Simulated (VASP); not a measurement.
# Gap, carriers and strain in NaH, part 3 of 6

Aim: the gap of NaH, the masses at its band edges and their response to strain. The start is a cell from a database of measured crystal structures.

VASP 6.6.1, plane waves and PAW; the level of theory is named at each step.

So far, least gap on mesh and path (eV): step 3 (bands on a dense mesh) 3.52.

## (5) Dielectric tensor, Born charges and zone-centre modes (continued)

Level of this step: PBEsol; plane waves and PAW (Na_pv, H) (VASP).

OUTCAR, selected parts (step 5):

```text
   k-points           NKPTS =    104   k-points in BZ     NKDIM =    104   number of bands    NBANDS=     10

   NELECT =       8.0000    total number of electrons

  Total       -0.2996762     -0.2996762     -0.2996762     -0.0000000     -0.0000000      0.0000000
  in kB      -16.5258329    -16.5258329    -16.5258329     -0.0000000     -0.0000000      0.0000000
  external PRESSURE =     -16.5258329 kB  Pullay stress =       0.0000000 kB

 POSITION                                       TOTAL-FORCE (eV/Angst)
 -----------------------------------------------------------------------------------
      0.00000      0.00000      0.00000        -0.000000      0.000000      0.000000
      2.44000      2.44000      2.44000         0.000000      0.000000      0.000000
 -----------------------------------------------------------------------------------
    total drift:                                0.000000     -0.000000     -0.000000

 MACROSCOPIC STATIC DIELECTRIC TENSOR (including local field effects in DFT)
 ------------------------------------------------------
           3.239209     0.000000    -0.000000
           0.000000     3.239209     0.000000
          -0.000000    -0.000000     3.239209
 ------------------------------------------------------

 PIEZOELECTRIC TENSOR (including local field effects)  for field in x, y, z        (C/m^2)
          XX          YY          ZZ          XY          YZ          ZX
  --------------------------------------------------------------------------------
  x     0.00000     0.00000     0.00000     0.00000     0.00000     0.00000
  y     0.00000     0.00000     0.00000     0.00000     0.00000     0.00000
  z     0.00000     0.00000     0.00000     0.00000     0.00000     0.00000

 BORN EFFECTIVE CHARGES (including local field effects) (in |e|, cummulative output)
 ---------------------------------------------------------------------------------
 ion    1
    1     0.97360     0.00000     0.00000
    2     0.00000     0.97360    -0.00000
    3     0.00000     0.00000     0.97360
 ion    2
    1    -0.97360    -0.00000    -0.00000
    2     0.00000    -0.97360     0.00000
    3    -0.00000    -0.00000    -0.97360

 Eigenvectors and eigenvalues of the dynamical matrix
 ----------------------------------------------------

   1 f  =   14.078855 THz    88.460052 2PiTHz  469.620037 cm-1    58.225438 meV
             X         Y         Z           dx          dy          dz
      0.000000  0.000000  0.000000     0.000000    0.198228    0.000000
      2.440000  2.440000  2.440000     0.000000   -0.980156    0.000000

   2 f  =   14.078855 THz    88.460052 2PiTHz  469.620037 cm-1    58.225438 meV
             X         Y         Z           dx          dy          dz
      0.000000  0.000000  0.000000    -0.198228    0.000000    0.000000
      2.440000  2.440000  2.440000     0.980156    0.000000    0.000000

   3 f  =   14.078855 THz    88.460052 2PiTHz  469.620037 cm-1    58.225438 meV
             X         Y         Z           dx          dy          dz
      0.000000  0.000000  0.000000     0.000000    0.000000   -0.198228
      2.440000  2.440000  2.440000     0.000000    0.000000    0.980156

   4 f/i=    0.085357 THz     0.536311 2PiTHz    2.847187 cm-1     0.353006 meV
             X         Y         Z           dx          dy          dz
      0.000000  0.000000  0.000000     0.000000   -0.980156    0.000000
      2.440000  2.440000  2.440000     0.000000   -0.198228    0.000000

   5 f/i=    0.085357 THz     0.536311 2PiTHz    2.847187 cm-1     0.353006 meV
             X         Y         Z           dx          dy          dz
      0.000000  0.000000  0.000000     0.980156    0.000000    0.000000
      2.440000  2.440000  2.440000     0.198228    0.000000    0.000000

   6 f/i=    0.085357 THz     0.536311 2PiTHz    2.847187 cm-1     0.353006 meV
             X         Y         Z           dx          dy          dz
      0.000000  0.000000  0.000000     0.000000    0.000000    0.980156
      2.440000  2.440000  2.440000     0.000000    0.000000    0.198228

 MACROSCOPIC STATIC DIELECTRIC TENSOR IONIC CONTRIBUTION
 ------------------------------------------------------
           7.809707     0.000000     0.000000
           0.000000     7.809707    -0.000000
           0.000000    -0.000000     7.809707
 ------------------------------------------------------

 ELASTIC MODULI CONTR FROM IONIC RELAXATION (kBar)
 Direction    XX          YY          ZZ          XY          YZ          ZX
 --------------------------------------------------------------------------------
 XX           0.0000      0.0000      0.0000      0.0000      0.0000      0.0000
 YY           0.0000      0.0000      0.0000      0.0000      0.0000      0.0000
 ZZ           0.0000      0.0000      0.0000      0.0000      0.0000      0.0000
 XY           0.0000      0.0000      0.0000      0.0000      0.0000      0.0000
 YZ           0.0000      0.0000      0.0000      0.0000      0.0000      0.0000
 ZX           0.0000      0.0000      0.0000      0.0000      0.0000      0.0000
 --------------------------------------------------------------------------------

 PIEZOELECTRIC TENSOR IONIC CONTR  for field in x, y, z        (C/m^2)
          XX          YY          ZZ          XY          YZ          ZX
  --------------------------------------------------------------------------------
  x     0.00000     0.00000     0.00000     0.00000     0.00000     0.00000
  y     0.00000     0.00000     0.00000     0.00000     0.00000     0.00000
  z     0.00000     0.00000     0.00000     0.00000     0.00000     0.00000

[... 8 parts as in an earlier step ...]

[... 2 further parts left out ...]
```

Energies printed during the response cycles are not total energies of the cell.

This step gave:

```yaml
irreducible_k_points: 104
pressure_of_the_cell: -1.653 GPa
largest_force_of_the_cell: 0 eV/Å
valence_top_at_k: -0.2857, 0.5, 0.2143
gap_on_the_k_mesh: 3.525 eV
```

Electronic dielectric tensor with local fields:

```
3.24 0.00 0.00
0.00 3.24 0.00
0.00 0.00 3.24
```

Ionic part of the static dielectric tensor:

```
7.81 0.00 0.00
0.00 7.81 0.00
0.00 0.00 7.81
```

Born effective charge (e), principal values of the symmetric part by kind of site:

| atom | atoms with these values | low | middle | high | mean |
| --- | --- | --- | --- | --- | --- |
| Na1 | 1 | 0.9736 | 0.9736 | 0.9736 | 0.9736 |
| H2 | 1 | -0.9736 | -0.9736 | -0.9736 | -0.9736 |

In full for Na1:

```
0.9736 0.0000 0.0000
0.0000 0.9736 0.0000
0.0000 0.0000 0.9736
```

Lines of the infrared spectrum (strongest = 100):

| position (cm⁻¹) | lines merged | squared mode dipole, relative |
| --- | --- | --- |
| 470 | 3 | 100 |

Transverse limit, no LO-TO splitting. Modes at Γ, with each element's share of the kinetic energy:

| mode | frequency (cm⁻¹) | symmetry | IR | Na % | H % |
| --- | --- | --- | --- | --- | --- |
| 1 | -2.8 | acoustic | 4.6e-5 | 96 | 4 |
| 2 | -2.8 | acoustic | 4.6e-5 | 96 | 4 |
| 3 | -2.8 | acoustic | 4.6e-5 | 96 | 4 |
| 4 | 469.6 | T1u | 0.98 | 4 | 96 |
| 5 | 469.6 | T1u | 0.98 | 4 | 96 |
| 6 | 469.6 | T1u | 0.98 | 4 | 96 |

Displacements in mode 4 (469.6 cm⁻¹), the largest set to 1:
```
Na1  0.00  0.00 -0.04
H2   0.00  0.00  1.00
```

## (6) Bands on the mesh of the strain series

The unstrained gap is taken on the mesh of the strained cells, so that mesh errors cancel.

Contents of INCAR:

```
SYSTEM = NaH
PREC = Accurate
ENCUT = 400
EDIFF = 1E-06
NELM = 100
ISMEAR = 0
SIGMA = 0.02
LREAL = .FALSE.
ALGO = Normal
GGA = PS
NBANDS = 16
LORBIT = 11
LWAVE = .FALSE.
LCHARG = .FALSE.
KPAR = 4
ISIF = 2
```

Contents of POSCAR:

```
NaH
1.0
    0.0000000000      2.4400000000      2.4400000000
    2.4400000000      0.0000000000      2.4400000000
    2.4400000000      2.4400000000      0.0000000000
Na H
1 1
Direct
    0.0000000000      0.0000000000      0.0000000000
    0.5000000000      0.5000000000      0.5000000000
```

Contents of KPOINTS:

```
Automatic mesh
0
Gamma
10 10 10
0 0 0
```

Contents of KPOINTS_OPT:

```
Line mode
16
Line-mode
Reciprocal
  0.00000000   0.00000000   0.00000000 GAMMA
  0.50000000   0.00000000   0.50000000 X

  0.50000000   0.00000000   0.50000000 X
  0.50000000   0.25000000   0.75000000 W

  0.50000000   0.25000000   0.75000000 W
  0.37500000   0.37500000   0.75000000 K

  0.37500000   0.37500000   0.75000000 K
  0.00000000   0.00000000   0.00000000 GAMMA

  0.00000000   0.00000000   0.00000000 GAMMA
  0.50000000   0.50000000   0.50000000 L

  0.50000000   0.50000000   0.50000000 L
  0.62500000   0.25000000   0.62500000 U

  0.62500000   0.25000000   0.62500000 U
  0.50000000   0.25000000   0.75000000 W

  0.50000000   0.25000000   0.75000000 W
  0.50000000   0.50000000   0.50000000 L

  0.50000000   0.50000000   0.50000000 L
  0.37500000   0.37500000   0.75000000 K

  0.62500000   0.25000000   0.62500000 U
  0.50000000   0.00000000   0.50000000 X
```

PAW data sets: Na_pv and H (PBE family, release 64).

Run with:

```sh
> mpirun -np 4 vasp_std
```

What it wrote:

```text
[... set-up lines as in an earlier step ...]
 entering main loop
       N       E                     dE             d eps       ncg     rms          rms(c)
DAV:   1     0.507099548929E+02    0.50710E+02   -0.35082E+03  1536   0.420E+02
DAV:   2    -0.352382259633E+01   -0.54234E+02   -0.52792E+02  1744   0.181E+02
DAV:   3    -0.543777118752E+01   -0.19139E+01   -0.19126E+01  1896   0.283E+01
DAV:   4    -0.544714849609E+01   -0.93773E-02   -0.93772E-02  1712   0.201E+00
DAV:   5    -0.544720549644E+01   -0.57000E-04   -0.57000E-04  1984   0.159E-01    0.286E+00
DAV:   6    -0.515375939409E+01    0.29345E+00   -0.26990E-01  1824   0.215E+00    0.132E+00
DAV:   7    -0.507521931794E+01    0.78540E-01   -0.24758E-01  1776   0.152E+00    0.337E-01
DAV:   8    -0.507791393285E+01   -0.26946E-02   -0.68081E-03  1760   0.667E-01    0.605E-02
DAV:   9    -0.507784774298E+01    0.66190E-04   -0.63184E-04  1856   0.225E-01    0.212E-02
DAV:  10    -0.507784261194E+01    0.51310E-05   -0.45366E-05  1800   0.282E-02    0.261E-03
DAV:  11    -0.507784346337E+01   -0.85144E-06   -0.65369E-07  1744   0.329E-03
   1 F= -.50778435E+01 E0= -.50778435E+01  d E =-.657796E-15
 Start KPOINTS_OPT (optional k-point list driver)
k-point batch [1-47\160]
       N       E                     dE             ncg
DAV:   1    -0.419417684546E+04   -0.16072E+05     1528
DAV:   2    -0.665666698806E+04   -0.24625E+04     1672
DAV:   3    -0.674467125043E+04   -0.88004E+02     2024
DAV:   4    -0.674515390748E+04   -0.48266E+00     1704
DAV:   5    -0.674515712059E+04   -0.32131E-02     2088
DAV:   6    -0.674515715438E+04   -0.33797E-04     1672
DAV:   7    -0.674515715477E+04   -0.38535E-06     1616
[...]
k-point batch [142-160\160]
       N       E                     dE             ncg
DAV:   1     0.585566393554E+04   -0.74184E+04      640
DAV:   2     0.485506755789E+04   -0.10006E+04      688
DAV:   3     0.481946789423E+04   -0.35600E+02      824
DAV:   4     0.481930297610E+04   -0.16492E+00      752
DAV:   5     0.481930198123E+04   -0.99488E-03      832
DAV:   6     0.481930197127E+04   -0.99502E-05      768
DAV:   7     0.481930197117E+04   -0.10220E-06      664
```

It took 9.2 s on 4 MPI ranks of AMD EPYC 7R13 (Zen 3), shared host; peak memory 0.48 GiB; 34 s of CPU time.

OUTCAR, selected parts (step 6):

```text
   k-points           NKPTS =     47   k-points in BZ     NKDIM =     47   number of bands    NBANDS=     16

   NELECT =       8.0000    total number of electrons

 E-fermi :  -1.0970

 k-point     1 :       0.0000    0.0000    0.0000
  band No.  band energies     occupation
      1     -23.2319      2.00000
      2     -23.2319      2.00000
      3     -23.2319      2.00000
      4      -4.8240      2.00000
      5       8.9778      0.00000
      6      13.9975      0.00000
      7      13.9975      0.00000
      8      13.9975      0.00000
      9      14.8770      0.00000
    ...

  Total       -0.3024280     -0.3024280     -0.3024280      0.0000000      0.0000000      0.0000000
  in kB      -16.6775830    -16.6775830    -16.6775830      0.0000000      0.0000000      0.0000000
  external PRESSURE =     -16.6775830 kB  Pullay stress =       0.0000000 kB

 POSITION                                       TOTAL-FORCE (eV/Angst)
 -----------------------------------------------------------------------------------
      0.00000      0.00000      0.00000        -0.000000     -0.000000     -0.000000
      2.44000      2.44000      2.44000         0.000000      0.000000      0.000000
 -----------------------------------------------------------------------------------
    total drift:                                0.000000     -0.000000     -0.000000

  FREE ENERGIE OF THE ION-ELECTRON SYSTEM (eV)
  ---------------------------------------------------
  free  energy   TOTEN  =        -5.0778434634 eV

  energy  without entropy=       -5.0778434634  energy(sigma->0) =       -5.07784346

[... 9 parts as in an earlier step ...]

[... 7 further parts left out ...]
```

Numbers from this step:

```
SCF cycles                        : 11
bands                             : 16
irreducible k-points              : 47
Fermi energy                      : -1.097 eV
pressure                          : -1.668 GPa
least direct gap on mesh and path : 4.400 eV
valence top at k                  : 0.5, 0.25, 0.75
least direct gap at k             : 0.5, 0.5, 0.5
```

Electronic bands along the path, in eV, zero at the valence-band top; v1 is the highest filled band, c1 the lowest empty one:

| point | v1 | c1 | c2 | c3 | c4 |
| --- | --- | --- | --- | --- | --- |
| Γ | -3.64 | 10.16 | 15.18 | 15.18 | 15.18 |
| 0.53 of the way | -2.14 | 6.98 | 11.02 | 11.43 | 11.43 |
| X | -0.18 | 4.35 | 9.66 | 10.32 | 10.32 |
| 0.53 of the way | -0.08 | 4.74 | 7.33 | 8.71 | 13.52 |
| W | 0.00 | 5.73 | 5.73 | 8.06 | 15.92 |
| 0.47 of the way | -0.06 | 5.23 | 6.08 | 8.84 | 14.13 |
| K | -0.12 | 5.04 | 6.06 | 10.91 | 11.41 |
| 0.47 of the way | -1.97 | 6.48 | 8.36 | 13.55 | 13.67 |
| Γ | -3.64 | 10.16 | 15.18 | 15.18 | 15.18 |
| 0.53 of the way | -2.49 | 6.64 | 11.05 | 13.55 | 13.55 |
| L | -0.88 | 3.52 | 10.43 | 13.05 | 13.05 |
| 0.47 of the way | -0.62 | 4.02 | 8.09 | 12.01 | 12.93 |
| U | -0.12 | 5.04 | 6.06 | 10.91 | 11.41 |
| 0.47 of the way | -0.07 | 5.19 | 6.09 | 9.06 | 13.75 |
| W | 0.00 | 5.73 | 5.73 | 8.06 | 15.92 |
| 0.47 of the way | -0.46 | 4.38 | 7.31 | 10.42 | 14.59 |
| L | -0.88 | 3.52 | 10.43 | 13.05 | 13.05 |
| 0.47 of the way | -0.62 | 4.02 | 8.09 | 12.01 | 12.93 |
| K | -0.12 | 5.04 | 6.06 | 10.91 | 11.41 |
| jump to U | -0.12 | 5.04 | 6.06 | 10.91 | 11.41 |
| 0.47 of the way | -0.13 | 4.55 | 7.66 | 10.49 | 10.86 |
| X | -0.18 | 4.35 | 9.66 | 10.32 | 10.32 |

Of the projections kept (Na, H), the largest for each band there; the rest of the weight can lie on other orbitals:

| point | v1 | c1 | c2 | c3 | c4 |
| --- | --- | --- | --- | --- | --- |
| Γ | H 0.61 | H 0.73 | - | - | - |
| X | H 0.94 | Na 0.93 | - | Na 0.89 | Na 0.89 |
| W | H 0.95 | Na 0.92 | Na 0.92 | Na 0.96 | Na 0.66 |
| K | H 0.94 | Na 0.93 | Na 0.93 | Na 0.87 | Na 0.85 |
| Γ | H 0.61 | H 0.73 | - | - | - |
| L | H 0.84 | Na 0.95 | H 0.66 | H 1.00 | H 1.00 |

The electronic bands as a text plot (rows in eV, shown from -3.6 to 9.5 only):

```
    9.2 | ++       +            +   +      +    +   +           +
    8.7 |         +    +                           +  +   +
    8.1 |   +      ++++      + +     +      +    ++            +
    7.6 |                     +                      +     +
    7.0 |    +      +       +                +
    6.5 |     +            + +        +             +       + +
    6.0 |            ++++ +                   ++++++         +
    5.4 |      +     +++ ++++          +        ++ +
    4.9 |       +   +   +                     ++    +       +++
    4.3 |        +++                    +    +       +     +   ++
    3.8 |                                ++++         +++++
    3.2 |
    2.7 |
    2.1 |
    1.6 |
    1.0 |
    0.5 |
   -0.1 |        **********                   *******       *****
   -0.6 |       *          *              ****       *******
   -1.2 |      *            *           **
   -1.7 |     *              *         *
   -2.3 |    *                        *
   -2.8 |   *                 **     *
   -3.4 |***                    *****
         Γ       X    W  K        Γ      L     U  W     L   K|U X
```

The path shows an indirect gap of 3.52 eV (valence top at W, conduction bottom at L). The least direct gap is 4.40 eV.

## (7) Strained cell, atoms relaxed, strain hydrostatic -0.5 %

Strain can move atoms inside the cell where symmetry leaves them free, so a relaxation comes before the gap is read.

INCAR: that of step 6 with these lines changed.

```diff
@@ -10,3 +10,3 @@
 GGA = PS
-NBANDS = 16
+NBANDS = 10
 LORBIT = 11
@@ -15,2 +15,5 @@
 KPAR = 4
+IBRION = 2
+NSW = 30
 ISIF = 2
+EDIFFG = -0.003
```

Contents of POSCAR:

```
NaH
1.0
    0.0000000000      2.4278000000      2.4278000000
    2.4278000000      0.0000000000      2.4278000000
    2.4278000000      2.4278000000      0.0000000000
Na H
1 1
Direct
    0.0000000000      0.0000000000      0.0000000000
    0.5000000000      0.5000000000      0.5000000000
```

KPOINTS is that of step 6.

Run with:

```sh
> mpirun -np 4 vasp_std
```

What it wrote:

```text
[... set-up lines as in an earlier step ...]
 entering main loop
       N       E                     dE             d eps       ncg     rms          rms(c)
DAV:   1     0.294909850121E+02    0.29491E+02   -0.41373E+03   958   0.685E+02
DAV:   2    -0.445953222433E+01   -0.33951E+02   -0.33685E+02   970   0.174E+02
DAV:   3    -0.544495288756E+01   -0.98542E+00   -0.98439E+00  1142   0.308E+01
DAV:   4    -0.545116842435E+01   -0.62155E-02   -0.62152E-02  1098   0.234E+00
DAV:   5    -0.545122817857E+01   -0.59754E-04   -0.59753E-04  1072   0.233E-01    0.288E+00
DAV:   6    -0.515740309945E+01    0.29383E+00   -0.31022E-01  1150   0.347E+00    0.133E+00
DAV:   7    -0.507787957093E+01    0.79524E-01   -0.27671E-01  1050   0.241E+00    0.327E-01
DAV:   8    -0.508039184735E+01   -0.25123E-02   -0.67193E-03  1026   0.104E+00    0.594E-02
DAV:   9    -0.508038612722E+01    0.57201E-05   -0.66064E-04  1154   0.334E-01    0.173E-02
DAV:  10    -0.508037822227E+01    0.79049E-05   -0.34840E-05  1048   0.435E-02    0.290E-03
DAV:  11    -0.508037920584E+01   -0.98357E-06   -0.12860E-06  1078   0.681E-03
   1 F= -.50803792E+01 E0= -.50803792E+01  d E =-.508038E+01
 curvature:   0.00 expect dE= 0.000E+00 dE for cont linesearch  0.000E+00
 trial: gam= 0.00000 g(F)=  0.279E-63 g(S)=  0.000E+00 ort = 0.000E+00 (trialstep = 0.100E+01)
 search vector abs. value=  0.100E-09
 reached required accuracy - stopping structural energy minimisation
```

It took 3 s on 4 MPI ranks; peak memory 0.42 GiB.

From OUTCAR (step 7):

```text
   ENCUT  =  400.0 eV  29.40 Ry    5.42 a.u.   5.60  5.60  5.60*2*pi/ulx,y,z

   NELECT =       8.0000    total number of electrons

 E-fermi :  -0.9268

 k-point     1 :       0.0000    0.0000    0.0000
  band No.  band energies     occupation
      1     -23.1593      2.00000
      2     -23.1593      2.00000
      3     -23.1593      2.00000
      4      -4.8207      2.00000
      5       9.1533      0.00000
      6      14.1539      0.00000
      7      14.1539      0.00000
      8      14.1539      0.00000
      9      15.0687      0.00000
    ...

  Total       -0.2450445     -0.2450445     -0.2450445      0.0000000      0.0000000     -0.0000000
  in kB      -13.7178770    -13.7178770    -13.7178770      0.0000000      0.0000000     -0.0000000
  external PRESSURE =     -13.7178770 kB  Pullay stress =       0.0000000 kB

 POSITION                                       TOTAL-FORCE (eV/Angst)
 -----------------------------------------------------------------------------------
      0.00000      0.00000      0.00000        -0.000000     -0.000000     -0.000000
      2.42780      2.42780      2.42780         0.000000      0.000000      0.000000
 -----------------------------------------------------------------------------------
    total drift:                                0.000000     -0.000000     -0.000000

  FREE ENERGIE OF THE ION-ELECTRON SYSTEM (eV)
  ---------------------------------------------------
  free  energy   TOTEN  =        -5.0803792058 eV

  energy  without entropy=       -5.0803792058  energy(sigma->0) =       -5.08037921

[... 6 parts as in an earlier step ...]

[... 11 further parts left out ...]
```

CONTCAR:

```
NaH
   1.00000000000000
     0.0000000000000000    2.4278000000000000    2.4278000000000000
     2.4278000000000000    0.0000000000000000    2.4278000000000000
     2.4278000000000000    2.4278000000000000    0.0000000000000000
  Na              H
     1     1
Direct
     0.0000000000000000    0.0000000000000000    0.0000000000000000
     0.5000000000000000    0.5000000000000000    0.5000000000000000
```

The forces vanish from the start, and no atom moves.

Numbers from this step:

* bands: 10
* free energy (TOTEN): -5.080 eV
* Fermi energy: -0.9268 eV
* pressure: -1.372 GPa
* valence top at k: -0.3, 0.5, 0.2
* least direct gap at k: 0.5, 0, 0
* gap on the k-mesh: 3.558 eV
* least direct gap on the k-mesh: 4.430 eV

(Part 3 of 6 ends here.)

[Lines on the potential files, build, host, timing and source positions are cut from VASP's logs without a mark.]

[Logs are printed without paths, hosts, clocks, repeated set-up lines and the standing remarks that a program may print on its own settings, such as how far it seeks lower states.]

[Hosts, paths, dates, database ids (printed as entryN), source tags and the programs' standing remarks are cut or masked in the printed files.]

[In band tables of VASP the shares of atoms and orbitals are scaled to a sum of 1 inside the atoms' spheres.]
